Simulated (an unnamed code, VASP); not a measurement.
**AlAs: VASP beside the unnamed code**

Wanted: the spread between two codes on one cell, functional and k mesh. The cell comes out of the VASP series on this material, whose earlier steps may have relaxed, scaled or displaced it; both programs get it as it stands.

Main program and level: unnamed code; plane waves, with VASP 6.6.1 beside it; relaxation of cell and atoms at PBE and zone-centre phonons at LDA.

## 1. The starting structure

It takes space group F-43m (No. 216, cubic). Conventional cell: a = 5.733 Å, b = 5.733 Å, c = 5.733 Å, α = 90.00°, β = 90.00°, γ = 90.00°. As has 4 Al at 2.48 Å nearest. Nearest to Al lie 4 As at 2.48 Å. Farther neighbours are not listed.

## 2. The unnamed code: relaxation of cell and atoms, PBE

The unnamed code runs on its default PAW (the set named soft_2) files.

The relaxed volume is the usual yardstick between codes: its relative difference is about their pressure difference at one cell divided by the bulk modulus.

File input.yaml:

```yaml
crystal:
  lattice:
    - [0.0, 2.8662831273, 2.8662831273]
    - [2.8662831273, 0.0, 2.8662831273]
    - [2.8662831273, 2.8662831273, 0.0]
  atoms:
    - { symbol: As, position: [0.75, 0.75, 0.75] }
    - { symbol: Al, position: [0.0, 0.0, 0.0] }
hamiltonian:
  xc: pbe
  pseudopotentials: { kind: paw }
kpoints:
  mp_grid: { grid: [10, 10, 10] }
scf:
  occupations: { method: gaussian, width: 0.03 }
relax:
  f_tol: 0.01
  max_steps: 60
  cell: { stress_tol: 0.05 }
output:
  forces: true
  stress: true
```

The run is started by

```
> dft run input.yaml --threads 4 --pin off --max-ram 9216MiB --backend cpu --events-out ev --progress --plain --runs-dir out
```

Numbers of over 12 decimals in the logs are rounded to 6 here.

The log of the run:

```text
Engine: dft, aarch64-unknown-linux-gnu
Pseudopotentials: kind: paw
Pseudopotential: As, paw, valence charge 15, recommended cutoff 420 eV (normal), As.paw
Pseudopotential: Al, paw, valence charge 3, recommended cutoff 420 eV (normal), Al.paw
Functional definition: PBE
  parameter kappa = 0.804
  parameter beta = 0.066725
  exchange = pbe_x(kappa = kappa, mu = beta*pi^2/3)
  correlation = pbe_c(beta = beta)
Crystal: 2 atoms, lattice volume = 47.096 Å³
Basis set: ecut = 420 eV, 941 PW (Γ), exchange–correlation on 60×60×60 points (8 copies of the dense FFT grid, shifted against one another)
Bands: 13, of which v1, the nominal top of the filled ones, is band 9 counted from 1 (8 counted from 0)
Symmetry: 24 space group operations
Space group: F-43m (ITA 216), of the structure as read, at distance tolerance 3.6e-5 Å
k-points: 47 of 1000 (time reversal used)
Non-local potential: As, projectors of the file, l = 0: 2, l = 1: 2, l = 2: 3, l = 3: 1
Non-local potential: Al, projectors of the file, l = 0: 2, l = 1: 2, l = 2: 1
PAW form: soft (Blöchl's): semilocal exchange-correlation on the pseudo side does not see the compensation charge
PAW one-centre angular grid: As, 590 points (default); XC on 64 Gauss nodes
PAW one-centre angular grid: Al, 110 points (default); XC on 64 Gauss nodes
Initial density: superposition of atomic densities (neutral atoms: chi_scale 0, normalization atom), corrected by the library's trained network
Initial wavefunctions: pseudopotential atomic-orbital guess
Functional: x = pbe(κ = 0.804, μ = 0.219515), c = pbe(β = 0.066725)
SCF iter   1: F=—  HF=-5394.616621 eV  |F-HF|=—  |Δ(HF+E_count)|=         —  Δρ=1.83e-3  dr2=2.97e-3  ethr=1.77e-3  ⟨swp⟩=6.0  Hψ=3756  notcnv=0
preconditioner: auto → none  [insulator: Δε(μ)=1.480 eV  Ē_g=9.706 eV  σ=0.030 eV  W_gap=1.00  n_scr=14 (ndim 8)  ℏωp=15.3 eV  f_vac=0.009  D(μ)=0.00/eV (n_scr^D=0)  ε∞_Penn≈3.5]
SCF iter   2: F=—  HF=-5394.615728 eV  |F-HF|=—  |Δ(HF+E_count)|=   8.93e-4  Δρ=5.39e-4  dr2=1.41e-4  ethr=1.65e-5  ⟨swp⟩=2.0  Hψ=1305  notcnv=0
SCF iter   3: F=—  HF=-5394.615772 eV  |F-HF|=—  |Δ(HF+E_count)|=   4.38e-5  Δρ=2.14e-4  dr2=1.74e-5  ethr=7.84e-7  ⟨swp⟩=1.7  Hψ=690  notcnv=0
SCF iter   4: F=—  HF=-5394.615791 eV  |F-HF|=—  |Δ(HF+E_count)|=   1.86e-5  Δρ=3.03e-5  dr2=2.38e-7  ethr=9.68e-8  ⟨swp⟩=2.0  Hψ=799  notcnv=0
iter 5 did not close the SCF: its close was put off for the readings that it lacked (scf_convergence_deferred on its scf_iter line)
SCF iter   5: F=-5394.615791 eV  HF=-5394.615791 eV  |F-HF|=3.40e-8  |Δ(HF+E_count)|=   2.98e-7  Δρ=4.52e-6  dr2=1.05e-8  ethr=1.32e-9  ⟨swp⟩=2.0  Hψ=1034  notcnv=0
SCF iter   6: F=-5394.615791 eV  HF=-5394.615791 eV  |F-HF|=8.71e-10  |Δ(HF+E_count)|=   1.22e-8  Δρ=1.22e-6  dr2=4.79e-10  ethr=5.84e-11  ⟨swp⟩=2.0  Hψ=1992  notcnv=0
SCF 1 converged in 6 iterations: F = -5394.615791 eV  dr2 = 4.79e-10
  greatest PAW one-centre occupation: 0.999 electrons in one spin orbital (limit 2), on the As atom at site 0 (counted from 0), in its partial waves of l = 2
relax step   1: F+E_penalty+E_count = -5394.61579094 eV  Δ(F+E_penalty+E_count) = +0.000e0 eV  max|allowed force component| = 8.153e-17 eV/Å  Δτ_max = 0.0000 Å  P = -0.143 GPa  Ω = 47.096 Å³  (6 SCF iters, dr2 threshold 1.00e-7 eV, accepted)
[...]
relax step   2: F+E_penalty+E_count = -5394.61585071 eV  Δ(F+E_penalty+E_count) = -5.977e-5 eV  max|allowed force component| = 1.070e-17 eV/Å  Δτ_max = 0.0000 Å  P = -0.014 GPa  Ω = 47.006 Å³  energy of the carried Pulay correction = +1.554e-5 eV  (4 SCF iters, dr2 threshold 5.10e-8 eV, accepted)
[...]
relax step   3: F+E_penalty+E_count = -5394.61583192 eV  Δ(F+E_penalty+E_count) = +1.880e-5 eV  max|allowed force component| = 2.920e-17 eV/Å  Δτ_max = 0.0000 Å  P = -0.014 GPa  Ω = 47.006 Å³  stress off target by 1.43e-2 GPa  SCF on the basis re-selected at this cell (its energy is not comparable with the rows above)  (5 SCF iters)
basis re-selected at this cell: Δ(F+E_penalty+E_count) = +1.880e-5 eV, ΔP = -0.000 GPa vs the last step (what re-selecting the basis moved, of the pressure what is left beyond the Pulay correction that the steps carried, after the strain that the cell walked since its last selection, with what the two solves' SCF thresholds leave and, on support functions, any second-order correction that the steps lacked; it is no m [...]
SCF converged after 5 iterations
Free energy (F): -5394.615832 eV
Harris-Foulkes:  -5394.615832 eV  (|F-HF|=3.64e-12)
Internal energy: -5394.615832 eV  (E = F + TS)
E sigma→0 (E₀):  -5394.615832 eV
Fermi energy:    6.732454 eV
--- Per-component energies (eV) ---
  E_band       = -272.635837
  E_kinetic    = 125.768382
  E_local      = -2141.192968  (includes V_loc(G=0)·N_el)
  E_nonlocal   = -660.043778
  E_hartree    = 1141.553617
  E_xc         = -118.635474
  E_vxc        = -107.830225  (∫ρ·V_xc dr)
  E_paw        = -2303.040376  (= ΣΔE_a)
  E_vpaw       = 227.555536  (= ΣTr[D̂ρ^β])
  E_aug_tail   = 0.000007  (compensation charges beyond the density's cutoff)
  E_ewald      = -1439.025243
  E_smearing   = -0.000000  (= −TS)
  E_closure    = -0.000000  (closes the sum)
  Σ components = -5394.615832   (vs F -5394.615832, Δ=0.00e0)
--- Forces (eV/Å), atoms counted from 1 ---
  atom   1  As     0.00000000     0.00000000     0.00000000
  atom   2  Al    -0.00000000    -0.00000000    -0.00000000
  max |Σ_I F_I| component: 5.26e-17 eV/Å
--- Stress (GPa, compression-positive) ---
       -0.014271      -0.000000       0.000000
       -0.000000      -0.014271       0.000000
       -0.000000       0.000000      -0.014271
  P = ⅓ Tr σ = -0.0143 GPa (-0.143 kbar)
--- Relaxed structure (2 steps of the walk, 2 accepted, 1 SCFs on fresh bases) ---
  F+E_penalty+E_count = -5394.61583192 eV   max|allowed force component| = 2.920e-17 eV/Å   (the final SCF, on the basis selected at the relaxed cell)
  cell:  # Å, volume = 47.0060 Å³
    - [0, 2.864448, 2.864448]
    - [2.864448, 0, 2.864448]
    - [2.864448, 2.864448, 0]
  atoms:
    - { symbol: As, position: [0.750000, 0.750000, 0.750000] }
    - { symbol: Al, position: [0, 0, 0] }
```

It took 2.1 s on 4 threads of Arm Neoverse V1, shared host; peak memory 0.39 GiB.

## 3. VASP: relaxation of cell and atoms, PBE

The same cell, functional, mesh and smearing now go to VASP, with its own data sets and cutoff.

Lines of VASP's logs that name or quote its potential files are left out.

File INCAR:

```
SYSTEM = AlAs
PREC = Accurate
ENCUT = 450
EDIFF = 1E-07
NELM = 100
ISMEAR = 0
SIGMA = 0.03
LREAL = .FALSE.
ALGO = Normal
GGA = PE
NBANDS = 10
LORBIT = 11
LWAVE = .FALSE.
LCHARG = .FALSE.
KPAR = 8
IBRION = 2
NSW = 50
ISIF = 3
EDIFFG = -0.002
```

File POSCAR:

```
AlAs
1.0
    0.0000000000      2.8662831273      2.8662831273
    2.8662831273      0.0000000000      2.8662831273
    2.8662831273      2.8662831273      0.0000000000
As Al
1 1
Direct
    0.7500000000      0.7500000000      0.7500000000
    0.0000000000      0.0000000000      0.0000000000
```

File KPOINTS:

```
Automatic mesh
0
Gamma
10 10 10
0 0 0
```

PAW data sets: As and Al (PBE family, release 64).

The run is started by

```
> mpirun -np 8 vasp_std
```

The log of the run:

```text
[banner, memory and clock lines left out]
running    8 mpi-ranks, on    1 nodes
 distrk:  each k-point on    1 cores,    8 groups
 distr:  one band on    1 cores,    1 groups

 POSCAR found type information on POSCAR AsAl
 POSCAR found :  2 types and       2 ions
|                                                                             |
|           W    W    AA    RRRRR   N    N  II  N    N   GGGG   !!!           |
|           W    W   A  A   R    R  NN   N  II  NN   N  G    G  !!!           |
|           W    W  A    A  R    R  N N  N  II  N N  N  G       !!!           |
|           W WW W  AAAAAA  RRRRR   N  N N  II  N  N N  G  GGG   !            |
|           WW  WW  A    A  R   R   N   NN  II  N   NN  G    G                |
|           W    W  A    A  R    R  N    N  II  N    N   GGGG   !!!           |
|                                                                             |
|     For optimal performance we recommend to set                             |
|       NCORE = 2 up to number-of-cores-per-socket                            |
|     NCORE specifies how many cores store one orbital (NPAR=cpu/NCORE).      |
|     This setting can greatly improve the performance of VASP for DFT.       |
|     The default, NCORE=1 might be grossly inefficient on modern             |
|     multi-core architectures or massively parallel machines. Do your        |
|     Unfortunately you need to use the default for GW and RPA                |
|     calculations (for HF NCORE is supported but not extensively tested      |
|     yet).                                                                   |
|                                                                             |

 LDA part: xc-table for (Slater+PW92), standard interpolation
 POSCAR, INCAR and KPOINTS ok, starting setup
 FFT: planning ... GRIDC
 FFT: planning ... GRID_SOFT
 FFT: planning ... GRID
 WAVECAR not read
 entering main loop
       N       E                     dE             d eps       ncg     rms          rms(c)
DAV:   1     0.123242748373E+02    0.12324E+02   -0.28140E+03   948   0.528E+02
DAV:   2    -0.877334503755E+01   -0.21098E+02   -0.19738E+02  1284   0.836E+01
DAV:   3    -0.959683438832E+01   -0.82349E+00   -0.82268E+00  1144   0.175E+01
DAV:   4    -0.960301740674E+01   -0.61830E-02   -0.61821E-02  1122   0.184E+00
DAV:   5    -0.960312946221E+01   -0.11206E-03   -0.11205E-03  1140   0.238E-01    0.311E+00
DAV:   6    -0.941739973710E+01    0.18573E+00   -0.35937E-01  1006   0.230E+00    0.180E+00
DAV:   7    -0.938751960566E+01    0.29880E-01   -0.16420E-01  1110   0.170E+00    0.670E-01
DAV:   8    -0.938811728340E+01   -0.59768E-03   -0.11287E-02  1002   0.528E-01    0.112E-01
DAV:   9    -0.938823207374E+01   -0.11479E-03   -0.41186E-04  1108   0.124E-01    0.644E-02
DAV:  10    -0.938837799145E+01   -0.14592E-03   -0.21727E-04  1046   0.843E-02    0.886E-03
DAV:  11    -0.938837969116E+01   -0.16997E-05   -0.24580E-05  1150   0.208E-02    0.657E-03
DAV:  12    -0.938837969819E+01   -0.70264E-08   -0.15240E-06  1048   0.717E-03    0.287E-03
DAV:  13    -0.938837982509E+01   -0.12690E-06   -0.69536E-07  1034   0.375E-03    0.143E-03
DAV:  14    -0.938837981350E+01    0.11595E-07   -0.29807E-08   532   0.966E-04
   1 F= -.93883798E+01 E0= -.93883798E+01  d E =-.938838E+01
 curvature:   0.00 expect dE= 0.000E+00 dE for cont linesearch  0.000E+00
 trial: gam= 0.00000 g(F)=  0.749E-47 g(S)=  0.253E-06 ort = 0.000E+00 (trialstep = 0.100E+01)
 search vector abs. value=  0.253E-06
 reached required accuracy - stopping structural energy minimisation
```

From OUTCAR (step 3):

```text
ion  position               nearest neighbor table
   1  0.750  0.750  0.750-   2 2.48   2 2.48   2 2.48   2 2.48
   2  0.000  0.000  0.000-   1 2.48   1 2.48   1 2.48   1 2.48

  LATTYP: Found a face centered cubic cell.
 ALAT       =     5.7325662546

 Subroutine GETGRP returns: Found 24 space group operations
 (whereof 24 operations were pure point group operations)

The static configuration has the point symmetry T_d .

 Found     47 irreducible k-points:

   k-points           NKPTS =     47   k-points in BZ     NKDIM =     47   number of bands    NBANDS=     10

   dimension x,y,z NGX =    28 NGY =   28 NGZ =   28
   dimension x,y,z NGXF=    56 NGYF=   56 NGZF=   56

   ENCUT  =  450.0 eV  33.07 Ry    5.75 a.u.   7.01  7.01  7.01*2*pi/ulx,y,z

   NELECT =       8.0000    total number of electrons

 k-points in reciprocal lattice and weights: Automatic mesh
   0.00000000  0.00000000  0.00000000       0.001
   0.10000000  0.00000000  0.00000000       0.008
   0.20000000  0.00000000  0.00000000       0.008
   0.30000000  0.00000000  0.00000000       0.008
   0.40000000  0.00000000  0.00000000       0.008
   0.50000000  0.00000000  0.00000000       0.004
   0.10000000  0.10000000  0.00000000       0.006
   0.20000000  0.10000000  0.00000000       0.024
   0.30000000  0.10000000  0.00000000       0.024
[...]
-0.30000000  0.40000000  0.20000000       0.024
  -0.30000000  0.50000000  0.20000000       0.012

 average (electrostatic) potential at core
       1 -49.9035       2 -76.5561

 E-fermi :   3.7468

 k-point     1 :       0.0000    0.0000    0.0000
  band No.  band energies     occupation
      1      -8.0848      2.00000
      2       3.5734      2.00000
      3       3.5734      2.00000
      4       3.5734      2.00000
      5       5.3367      0.00000
      6       7.7957      0.00000
      7       7.7957      0.00000
      8       7.7957      0.00000
      9      12.2435      0.00000
    ...

 k-point     2 :       0.1000    0.0000    0.0000
  band No.  band energies     occupation
      1      -7.9911      2.00000
      2       2.5337      2.00000
      3       3.4698      2.00000
      4       3.4698      2.00000
      5       6.0134      0.00000
      6       7.9732      0.00000
      7       7.9806      0.00000
      8       7.9806      0.00000
      9      12.0726      0.00000
    ...

 k-point     3 :       0.2000    0.0000    0.0000
  band No.  band energies     occupation
      1      -7.7231      2.00000
      2       0.9857      2.00000
      3       3.2356      2.00000
      4       3.2356      2.00000
      5       6.1590      0.00000
      6       8.3225      0.00000
      7       8.3225      0.00000
      8       9.0598      0.00000
      9      11.7064      0.00000
    ...

  Total        0.0018691      0.0018691      0.0018691      0.0000000      0.0000000     -0.0000000
  in kB        0.0635858      0.0635858      0.0635858      0.0000000      0.0000000     -0.0000000
  external PRESSURE =       0.0635858 kB  Pullay stress =       0.0000000 kB

  energy-cutoff  :      450.00
  volume of cell :       47.10
      direct lattice vectors                 reciprocal lattice vectors
     0.000000000  2.866283127  2.866283127    -0.174441944  0.174441944  0.174441944
     2.866283127  0.000000000  2.866283127     0.174441944 -0.174441944  0.174441944
     2.866283127  2.866283127  0.000000000     0.174441944  0.174441944 -0.174441944

 POSITION                                       TOTAL-FORCE (eV/Angst)
 -----------------------------------------------------------------------------------
      4.29942      4.29942      4.29942        -0.000000     -0.000000     -0.000000
      0.00000      0.00000      0.00000         0.000000      0.000000      0.000000
 -----------------------------------------------------------------------------------
    total drift:                                0.000000      0.000000      0.000000

  FREE ENERGIE OF THE ION-ELECTRON SYSTEM (eV)
  ---------------------------------------------------
  free  energy   TOTEN  =        -9.3883798135 eV

  energy  without entropy=       -9.3883798135  energy(sigma->0) =       -9.38837981

 reached required accuracy - stopping structural energy minimisation

 total charge
# of ion       s       p       d       tot
------------------------------------------
    1        1.195   1.656   0.023   2.874
    2        0.404   0.355   0.000   0.759
--------------------------------------------------
tot          1.598   2.012   0.023   3.633

[... 3 further parts left out ...]
```

CONTCAR:

```
AlAs
   1.00000000000000
     0.0000000000000000    2.8662831273000000    2.8662831273000000
     2.8662831273000000    0.0000000000000000    2.8662831273000000
     2.8662831273000000    2.8662831273000000    0.0000000000000000
  As              Al
     1     1
Direct
     0.7500000000000000    0.7500000000000000    0.7500000000000000
     0.0000000000000000    0.0000000000000000    0.0000000000000000
```

## 4. Differences

Known differences besides the PAW data sets themselves: both relaxations stop at a tolerance, which leaves soft axes loose, and VASP keeps its plane-wave basis; the data sets hold 18 valence electrons in the unnamed code (default PAW (the set named soft_2) files) and 8 in VASP; the cutoff is 420 eV in the unnamed code and 450 eV in VASP; VASP leaves aspherical gradient terms in its spheres out (LASPH is not set), the unnamed code keeps them; the unnamed code adds a Pulay correction to the stress that steers its cell, VASP none. Total energies have different zeros and are not compared.

Compared:

| quantity | unnamed code | VASP | difference |
| --- | --- | --- | --- |
| volume (Å³) | 47.01 | 47.10 | -0.19 % |
| edge a after relaxation, in the typed setting (Å) | 4.051 | 4.053 | -0.06 % |

The walks stopped with -0.01 GPa left in the unnamed code and 0.01 GPa in VASP; each walk ends within a tolerance, so the volume difference is uncertain by about these residues over the bulk modulus, most in soft cells.

(Part 1 of 2 ends here.)

[Lines on the potential files, build, host, timing and source positions are cut from VASP's logs without a mark.]

[Logs are printed without paths, hosts, clocks, repeated set-up lines and the standing remarks that a program may print on its own settings, such as how far it seeks lower states.]

[Hosts, paths, dates, database ids (printed as entryN), source tags and the programs' standing remarks are cut or masked in the printed files.]
